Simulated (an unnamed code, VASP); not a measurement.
# CrSBr in two plane-wave programs, part 2 of 2

One calculation is typed for both programs; each brings its own data sets. How far apart do they land? The cell is taken from a series of runs on this material, whose earlier steps may have relaxed, scaled, displaced or heated it; both programs get it as it stands.

VASP 6.6.1 and the unnamed code.

So far: Set-up; VASP: single point, PBEsol.

### Step 3. The unnamed code: single point, PBEsol

Level of this step: the unnamed code beside VASP: Kohn-Sham DFT, plane waves, PBEsol (unnamed code).

The unnamed code runs on its default PAW (the set named soft_2) files.

The same cell, functional, mesh and smearing now go to the unnamed code, which takes its cutoff from its data sets.

Input file input.yaml:

```yaml
crystal:
  lattice:
    - [3.5213223178, 0.0, 0.0]
    - [0.0, 4.7151629537, 0.0]
    - [0.0, 0.0, 7.5246280077]
  atoms:
    - { symbol: Br, position: [0.5, 0.5, 0.3686896927] }
    - { symbol: Br, position: [0.0, 0.0, 0.6313103073] }
    - { symbol: Cr, position: [0.0, 0.5, 0.134999855], spin: 3.0 }
    - { symbol: Cr, position: [0.5, 0.0, 0.865000145], spin: 3.0 }
    - { symbol: S, position: [0.0, 0.0, 0.0793176604] }
    - { symbol: S, position: [0.5, 0.5, 0.9206823396] }
magnetization:
  spin_polarized: true
kpoints:
  mp_grid: { grid: [6, 5, 3] }
  band_path:
    path:
      - [[0.0, 0.0, 0.0], [0.5, 0.0, 0.0], [0.5, 0.5, 0.0], [0.0, 0.5, 0.0], [0.0, 0.0, 0.0], [0.0, 0.0, 0.5], [0.5, 0.0, 0.5], [0.5, 0.5, 0.5], [0.0, 0.5, 0.5], [0.0, 0.0, 0.5]]
      - [[0.0, 0.5, 0.0], [0.0, 0.5, 0.5]]
      - [[0.5, 0.0, 0.5], [0.5, 0.0, 0.0]]
      - [[0.5, 0.5, 0.0], [0.5, 0.5, 0.5]]
    npoints: 5
scf:
  occupations: { method: gaussian, width: 0.02 }
  n_extra_bands: 13
hamiltonian:
  xc: pbesol
  pseudopotentials: { kind: paw }
output:
  optics:
    e_range: [0, 14]
    de: 0.025
    sigma: 0.1
    nscf_kmesh: { grid: [8, 6, 4] }
    kdotp_interpolation: "on"
    bands: { spectra_wanted_up_to: 14 }
  write_bands: true
```

Run with:

```sh
dft run input.yaml --threads 4 --pin off --max-ram 8192MiB --backend cpu --events-out ev --progress --plain --runs-dir out
```

Numbers of over 12 decimals in the logs are rounded to 6 here.

The log of the run:

```text
scf.n_extra_bands = 13 over 27 filled bands (N_el = 54.0): the run solves 40 bands
Engine: dft, aarch64-unknown-linux-gnu
Pseudopotentials: kind: paw
Pseudopotential: Br, paw, valence charge 7, recommended cutoff 420 eV (normal), Br.paw
Pseudopotential: Cr, paw, valence charge 14, recommended cutoff 420 eV (normal), Cr.paw
Pseudopotential: S, paw, valence charge 6, recommended cutoff 420 eV (normal), S.paw
Functional definition: PBEsol
  exchange = pbesol_x
  correlation = pbesol_c
Crystal: 6 atoms, lattice volume = 124.936 Å³
Basis set: ecut = 420 eV, 2401 PW (Γ)
Bands: 40, of which v1, the nominal top of the filled ones, is band 27 counted from 1 (26 counted from 0)
Symmetry: 8 space group operations
Space group: Pmmn (ITA 59), of the structure as read, at distance tolerance 5.0e-5 Å
Magnetic group: BNS 59.405 (UNI 503), of the structure as read, at distance tolerance 5.0e-5 Å
k-points: 24 of 90
Non-local potential: Br, projectors of the file, l = 0: 2, l = 1: 2, l = 2: 2
Non-local potential: Cr, projectors of the file, l = 0: 3, l = 1: 2, l = 2: 3, l = 3: 1
Non-local potential: S, projectors of the file, l = 0: 2, l = 1: 2, l = 2: 2
PAW form: soft (Blöchl's): semilocal exchange-correlation on the pseudo side does not see the compensation charge
PAW frozen core: Br, regenerated for the run's functional, and the local potential with it (the file was generated under x = pbe(κ = 0.804, μ = 0.219515), c = pbe(β = 0.066725))
PAW frozen core: Cr, regenerated for the run's functional, and the local potential with it (the file was generated under x = pbe(κ = 0.804, μ = 0.219515), c = pbe(β = 0.066725))
PAW frozen core: S, regenerated for the run's functional, and the local potential with it (the file was generated under x = pbe(κ = 0.804, μ = 0.219515), c = pbe(β = 0.066725))
PAW one-centre angular grid: Br, 110 points (default); XC on 64 Gauss nodes
PAW one-centre angular grid: Cr, 590 points (default); XC on 64 Gauss nodes
PAW one-centre angular grid: S, 110 points (default); XC on 64 Gauss nodes
Initial density: superposition of atomic densities (chi_scale 0.1, normalization cell, long waves kept (reshape's long-wave potential 0.65 eV rms))
Starting moments: Σ|m| = 6 μB on 2 of 6 sites
Initial wavefunctions: pseudopotential atomic-orbital guess
Functional: x = pbesol(κ = 0.804, μ = 0.123457), c = pbesol(β = 0.046)
SCF iter   1: F=—  HF=-13951.942268 eV  |F-HF|=—  |Δ(HF+E_count)|=         —  Δρ=4.72e-2 (↑4.72e-2 ↓3.73e-2)  dr2=4.77e1  dr2_m=3.08e-1  M=5.655 μB ∫|m|=6.197 μB  β_m=0.30  ethr=3.10e-3  ⟨swp⟩=8.6  Hψ=9477  notcnv=0
Mixer restart at iter 1: flushing history
preconditioner: auto → Kerker (q_TF=auto, 2.372 Å⁻¹)  [metal: Δε(μ)=0.010 eV  Ē_g=9.427 eV  σ=0.020 eV  W_gap=0.26  n_scr=24 (ndim 8)  ℏωp=20.5 eV  f_vac=0.016  D(μ)=5.60/eV (n_scr^D=56)]
spin=Collinear: Kerker preconditioning applied to the charge; magnetization (m = ρ↑ − ρ↓) channel mixes plain (no charge-response kernel on spin).
SCF iter   2: F=—  HF=-13948.854492 eV  |F-HF|=—  |Δ(HF+E_count)|=    3.09e0  Δρ=2.85e-2 (↑2.85e-2 ↓2.74e-2)  dr2=2.09e1  dr2_m=2.45e-1  M=5.996 μB ∫|m|=6.430 μB  β_m=0.53  ethr=3.10e-3  ⟨swp⟩=2.4  Hψ=3153  notcnv=0  defer=279
preconditioner: auto → Resta (q_TF=auto, 2.372 Å⁻¹)  ε∞=5.6  [insulator: Δε(μ)=0.028 eV  Ē_g=9.514 eV  σ=0.020 eV  W_gap=0.55  n_scr=24 (ndim 8)  ℏωp=20.5 eV  f_vac=0.008  D(μ)=4.24/eV (n_scr^D=36)  ε∞_Penn≈5.6]
spin=Collinear: Resta preconditioning applied to the charge; magnetization (m = ρ↑ − ρ↓) channel mixes plain (no charge-response kernel on spin).
SCF iter   3: F=—  HF=-13945.869859 eV  |F-HF|=—  |Δ(HF+E_count)|=    2.98e0  Δρ=1.49e-2 (↑1.49e-2 ↓8.28e-3)  dr2=2.02e0  dr2_m=5.44e-2  M=6.000 μB ∫|m|=6.596 μB  β_m=0.55  ethr=3.10e-3  ⟨swp⟩=3.8  Hψ=3780  notcnv=0  defer=280
SCF iter   4: F=—  HF=-13945.465946 eV  |F-HF|=—  |Δ(HF+E_count)|=   4.04e-1  Δρ=7.49e-3 (↑7.49e-3 ↓5.22e-3)  dr2=3.89e-1  dr2_m=8.57e-3  M=6.000 μB ∫|m|=6.562 μB  β_m=0.61  ethr=3.10e-3  ⟨swp⟩=2.2  Hψ=2676  notcnv=0  defer=273
SCF iter   5: F=—  HF=-13945.421448 eV  |F-HF|=—  |Δ(HF+E_count)|=   4.45e-2  Δρ=2.44e-3 (↑2.44e-3 ↓2.31e-3)  dr2=3.37e-2  dr2_m=6.58e-4  M=6.000 μB ∫|m|=6.597 μB  β_m=0.71  ethr=7.20e-4  ⟨swp⟩=2.3  Hψ=2883  notcnv=0  defer=273
SCF iter   6: F=—  HF=-13945.424382 eV  |F-HF|=—  |Δ(HF+E_count)|=         —  Δρ=8.18e-4 (↑8.18e-4 ↓6.86e-4)  dr2=2.64e-3  dr2_m=1.17e-4  M=6.000 μB ∫|m|=6.600 μB  β_m=0.71  ethr=6.24e-5  ⟨swp⟩=2.0  Hψ=3468  notcnv=0  defer=287
Mixer restart at iter 6: flushing history
SCF iter   7: F=—  HF=-13945.426147 eV  |F-HF|=—  |Δ(HF+E_count)|=   1.77e-3  Δρ=3.51e-4 (↑3.51e-4 ↓3.31e-4)  dr2=7.84e-4  dr2_m=5.35e-6  M=6.000 μB ∫|m|=6.600 μB  β_m=0.86  ethr=4.89e-6  ⟨swp⟩=2.5  Hψ=2998  notcnv=0  defer=287
SCF iter   8: F=—  HF=-13945.427095 eV  |F-HF|=—  |Δ(HF+E_count)|=   9.48e-4  Δρ=8.68e-5 (↑8.68e-5 ↓8.66e-5)  dr2=8.18e-5  dr2_m=8.12e-8  M=6.000 μB ∫|m|=6.600 μB  β_m=0.93  ethr=1.45e-6  ⟨swp⟩=2.0  Hψ=2689  notcnv=0  defer=287
SCF iter   9: F=—  HF=-13945.427199 eV  |F-HF|=—  |Δ(HF+E_count)|=   1.04e-4  Δρ=7.22e-5 (↑7.22e-5 ↓3.50e-5)  dr2=1.45e-5  dr2_m=4.62e-7  M=6.000 μB ∫|m|=6.599 μB  β_m=0.96  ethr=1.51e-7  ⟨swp⟩=2.0  Hψ=2831  notcnv=0  defer=287
SCF iter  10: F=—  HF=-13945.427203 eV  |F-HF|=—  |Δ(HF+E_count)|=   3.89e-6  Δρ=6.90e-5 (↑6.90e-5 ↓2.07e-5)  dr2=8.82e-6  dr2_m=7.55e-7  M=6.000 μB ∫|m|=6.600 μB  β_m=0.76  ethr=2.69e-8  ⟨swp⟩=2.0  Hψ=3118  notcnv=0  defer=287
SCF iter  11: F=—  HF=-13945.427202 eV  |F-HF|=—  |Δ(HF+E_count)|=   1.02e-6  Δρ=2.27e-5 (↑2.27e-5 ↓7.44e-6)  dr2=1.01e-6  dr2_m=8.29e-8  M=6.000 μB ∫|m|=6.600 μB  β_m=0.88  ethr=1.63e-8  ⟨swp⟩=2.5  Hψ=3084  notcnv=0  defer=287
SCF iter  12: F=—  HF=-13945.427202 eV  |F-HF|=—  |Δ(HF+E_count)|=   1.87e-7  Δρ=7.73e-6 (↑7.73e-6 ↓3.10e-6)  dr2=1.60e-7  dr2_m=7.09e-9  M=6.000 μB ∫|m|=6.600 μB  β_m=0.94  ethr=1.87e-9  ⟨swp⟩=2.5  Hψ=2994  notcnv=0  defer=287
SCF iter  13: F=—  HF=-13945.427202 eV  |F-HF|=—  |Δ(HF+E_count)|=   1.33e-8  Δρ=1.02e-6 (↑1.02e-6 ↓6.61e-7)  dr2=3.77e-9  dr2_m=1.19e-10  M=6.000 μB ∫|m|=6.600 μB  β_m=0.96  ethr=2.96e-10  ⟨swp⟩=2.5  Hψ=3172  notcnv=0  defer=287
SCF iter  14: F=—  HF=-13945.427202 eV  |F-HF|=—  |Δ(HF+E_count)|=   2.62e-9  Δρ=6.51e-7 (↑6.51e-7 ↓3.19e-7)  dr2=1.26e-9  dr2_m=3.95e-11  M=6.000 μB ∫|m|=6.600 μB  β_m=0.98  ethr=6.98e-12  ⟨swp⟩=2.3  Hψ=2903  notcnv=0  defer=287
SCF iter  15: F=—  HF=-13945.427202 eV  |F-HF|=—  |Δ(HF+E_count)|=  1.95e-10  Δρ=4.64e-8 (↑4.64e-8 ↓3.93e-8)  dr2=1.38e-11  dr2_m=1.23e-13  M=6.000 μB ∫|m|=6.600 μB  β_m=0.99  ethr=2.33e-12  ⟨swp⟩=2.5  Hψ=2989  notcnv=0  defer=287
SCF iter  16: F=—  HF=-13945.427202 eV  |F-HF|=—  |Δ(HF+E_count)|=  1.82e-11  Δρ=1.20e-8 (↑1.20e-8 ↓1.13e-8)  dr2=1.02e-12  dr2_m=5.37e-15  M=6.000 μB ∫|m|=6.600 μB  β_m=1.00  ethr=1.00e-12  ⟨swp⟩=1.0  Hψ=1920  notcnv=0  defer=287
SCF iter  17: F=-13945.427202 eV  HF=-13945.427202 eV  |F-HF|=0.00e0  |Δ(HF+E_count)|=    0.00e0  Δρ=5.10e-9 (↑5.10e-9 ↓2.81e-9)  dr2=5.40e-14  dr2_m=4.67e-15  M=6.000 μB ∫|m|=6.600 μB  ethr=1.00e-12  ⟨swp⟩=10.7  Hψ=8429  notcnv=0
SCF 1 converged in 17 iterations: F = -13945.427202 eV  dr2 = 5.40e-14
  greatest PAW one-centre occupation: 1.000 electrons in one spin orbital (limit 2), on the Cr atom at site 3 (counted from 0), in its partial waves of l = 0
NSCF: frozen V_eff on 64 k-points
NSCF: frozen V_eff on 60 k-points
output.optics: what the bands over the 73 summed would add to eps1, eps2 and the energy-loss function is held between a lower and an upper bound (7 Lanczos steps). eps1, eps2 and their loss function (loss_summed_bands) are given on every row as the summed bands alone make them. Along an axis, on a row where the two bounds hold the loss function to about 1 % of the greater of itself and 0.5 % of |1/eps|, its cell (loss_completed) is given, with the completed eps1 and eps2 that it is formed of (a cell that is left empty reads nan in the table and null in the record). The two bounds hold it so along every axis on all 561 rows up to 14.000 eV. [rest of the remark cut]
SCF converged after 17 iterations
Magnetization: 6.0000 μB (30.0000 up, 24.0000 down)
Absolute magnetization: 6.5965 μB (∫|ρ↑−ρ↓|, with the PAW one-centre terms)
Spin contamination: 0.1205 ħ² per cell (⟨S²⟩ above its minimum at these occupations)
Per-site moments (μB) at R_I (Å): [(0.012316, 1.026454), (0.012316, 1.026454), (2.684775, 0.984882), (2.684775, 0.984882), (-0.089809, 0.984882), (-0.089809, 0.984882)]
Free energy (F): -13945.427202 eV
Harris-Foulkes:  -13945.427202 eV  (|F-HF|=0.00e0)
Internal energy: -13945.427202 eV  (E = F + TS)
E sigma→0 (E₀):  -13945.427202 eV
Fermi energy:    7.363618 eV
--- Per-component energies (eV) ---
  E_band       = -608.702845
  E_kinetic    = 1163.382622
  E_local      = -5746.978863  (includes V_loc(G=0)·N_el)
  E_nonlocal   = 364.868190
  E_hartree    = 2430.031335
  E_xc         = -990.219793
  E_vxc        = -734.531851  (∫ρ·V_xc dr)
  E_paw        = -7912.677692  (= ΣΔE_a)
  E_vpaw       = -515.506343  (= ΣTr[D̂ρ^β])
  E_aug_tail   = 0.000723  (compensation charges beyond the density's cutoff)
  E_ewald      = -3254.462162
  E_core_change = 0.628438  (= ΣΔE_core)
  E_smearing   = -0.000000  (= −TS)
  E_closure    = -0.000000  (closes the sum)
  Σ components = -13945.427202   (vs F -13945.427202, Δ=0.00e0)
--- Band table (eV; the first three rows and the last of 48) ---
  k-point 0 ↑: bands = [... 23 lower, 5.7476, 5.9085, 6.0262, 6.1920, 6.4255, 6.8388, 7.0460, 7.5475, ... 9 higher]
  k-point 1 ↑: bands = [... 23 lower, 5.7358, 5.9080, 6.0072, 6.0256, 6.2063, 6.5603, 7.2871, 7.4401, ... 9 higher]
  k-point 2 ↑: bands = [... 23 lower, 5.3969, 5.8587, 6.1560, 6.2431, 6.4872, 6.5702, 6.6647, 8.2186, ... 9 higher]
  k-point 23 ↓: bands = [... 23 lower, 5.2933, 8.5789, 8.5789, 9.1546, 9.1546, 9.3008, 9.3008, 10.3808, ... 9 higher]
```

Elapsed: 5.3 min, on 4 threads of Arm Neoverse V2, shared host; peak memory 3.3 GiB.

### Step 4. Comparison

Known differences besides the potentials themselves: the data sets hold 54 valence electrons in the unnamed code (on its default PAW (the set named soft_2) files) and 50 in VASP; the cutoff is 420 eV in the unnamed code and 520 eV in VASP; the unnamed code makes its cores anew for this functional, VASP keeps those of its PBE data sets; site moments are counted in spheres of each program's own size. Total energies have different zeros and are not compared.

Compared:

| quantity | unnamed code | VASP | difference |
| --- | --- | --- | --- |
| total moment (μB) | 6.00 | 6.00 | 0.00 |
| moment on Cr4 (μB) | 2.69 | 2.90 | -0.21 |
| moment on Cr3 (μB) | 2.69 | 2.90 | -0.21 |
| moment on S6 (μB) | -0.09 | -0.12 | +0.03 |
| moment on S5 (μB) | -0.09 | -0.12 | +0.03 |

### Step 5. What came out

| Quantity | Value |
| --- | --- |
| difference in total moment (single point, PBEsol) | 0 μB |

**Reading.** The difference in total moment is 0 μB (single point, PBEsol). The data sets hold unlike numbers of valence electrons (54 in the unnamed code and 50 in VASP), so part of the differences may come from the potentials. Such differences can come from data sets, numerical settings and the points named under the comparisons, not from the functional's error against experiment.

[Lines on the potential files, build, host, timing and source positions are cut from VASP's logs without a mark.]

[Logs are printed without paths, hosts, clocks, repeated set-up lines and the standing remarks that a program may print on its own settings, such as how far it seeks lower states.]

[Hosts, paths, dates, database ids (printed as entryN), source tags and the programs' standing remarks are cut or masked in the printed files.]

[VASP runs that did not converge can be left out without a line of their own.]
